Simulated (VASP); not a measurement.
**From an unnamed-code input to VASP: CaHI (strained measured structure)**

Unnamed-code input

```yaml
crystal:
  lattice:
    - [4.2204802696, 0.0, 0.0]
    - [0.0, 4.2204802696, 0.0]
    - [0.0, 0.0, 8.1778722589]
  atoms:
    - { symbol: Ca, position: [0.0, 0.5, 0.1368370092] }
    - { symbol: Ca, position: [0.5, 0.0, 0.8631629908] }
    - { symbol: H, position: [0.0, 0.0, 0.0] }
    - { symbol: H, position: [0.5, 0.5, 0.0] }
    - { symbol: I, position: [0.0, 0.5, 0.6816434021] }
    - { symbol: I, position: [0.5, 0.0, 0.3183565979] }
kpoints:
  mp_grid: { grid: [6, 6, 4] }
  band_path:
    path:
      - [0.0, 0.0, 0.0]
      - [0.0, 0.5, 0.0]
      - [0.5, 0.5, 0.0]
      - [0.0, 0.0, 0.5]
      - [0.0, 0.5, 0.5]
      - [0.5, 0.5, 0.5]
    npoints: 1
hamiltonian:
  xc: pbe
scf:
  occupations: { method: fermi_dirac, width: 0.02 }
  n_extra_bands: 5
output:
  forces: true
  stress: true
  eigenvalues: true
```

**Question.** Translate this input to VASP.

**Answer.** 

INCAR

```
PREC = Accurate
SIGMA = 0.02
LASPH = .TRUE.
IBRION = -1
EDIFF = 1E-7
NSW = 0
LREAL = .FALSE.
NELM = 120
ENCUT = 520
ISMEAR = -1
ISIF = 2
LELF = .TRUE.
LWAVE = .FALSE.
GGA = PE
LCHARG = .TRUE.
NBANDS = 27
```

KPOINTS

```
KPOINTS created by Atomic Simulation Environment
0
Gamma
6 6 4
0 0 0
```

KPOINTS_OPT

```
special points
6
Reciprocal
0.0000000000 0.0000000000 0.0000000000 1
0.0000000000 0.5000000000 0.0000000000 1
0.5000000000 0.5000000000 0.0000000000 1
0.0000000000 0.0000000000 0.5000000000 1
0.0000000000 0.5000000000 0.5000000000 1
0.5000000000 0.5000000000 0.5000000000 1
```

POSCAR

```
Ca H  I
 1.0000000000000000
     4.2204802696000003    0.0000000000000000    0.0000000000000000
     0.0000000000000000    4.2204802696000003    0.0000000000000000
     0.0000000000000000    0.0000000000000000    8.1778722589000008
 Ca  H   I
   2   2   2
Cartesian
  0.0000000000000000  2.1102401347999997  1.1190355814305506
  2.1102401347999997  0.0000000000000000  7.0588366774694498
 -0.0000000000000000 -0.0000000000000000 -0.0000000000000000
  2.1102401347999997  2.1102401347999997 -0.0000000000000000
 -0.0000000000000000  2.1102401347999997  5.5743926682345419
  2.1102401347999997  0.0000000000000000  2.6034795906654575
```

VASP ran with the recommended PBE PAW datasets (36 valence electrons in the cell). Other inputs would serve too.

|  | unnamed code | VASP |
| --- | --- | --- |
| gap between bands v and c | 2.73 eV | 2.72 eV |
| least direct gap | 3.15 eV | 3.15 eV |
| pressure | -1.1 GPa | -1.1 GPa |
| largest force | 0.05 eV/Å | 0.04 eV/Å |

Each program uses its own PAW datasets. VASP's cell holds 36 valence electrons and the unnamed code's 56. The unnamed code's stress includes a Pulay correction; VASP's doesn't.

Cost: the PBE single point behind this (6 atoms in its input) took 1.9 min of wall time on one MPI rank of Intel Xeon Platinum 8488C. Launch command: `mpirun -np 1 vasp_std`. The host was shared with other jobs, which can slow a run.
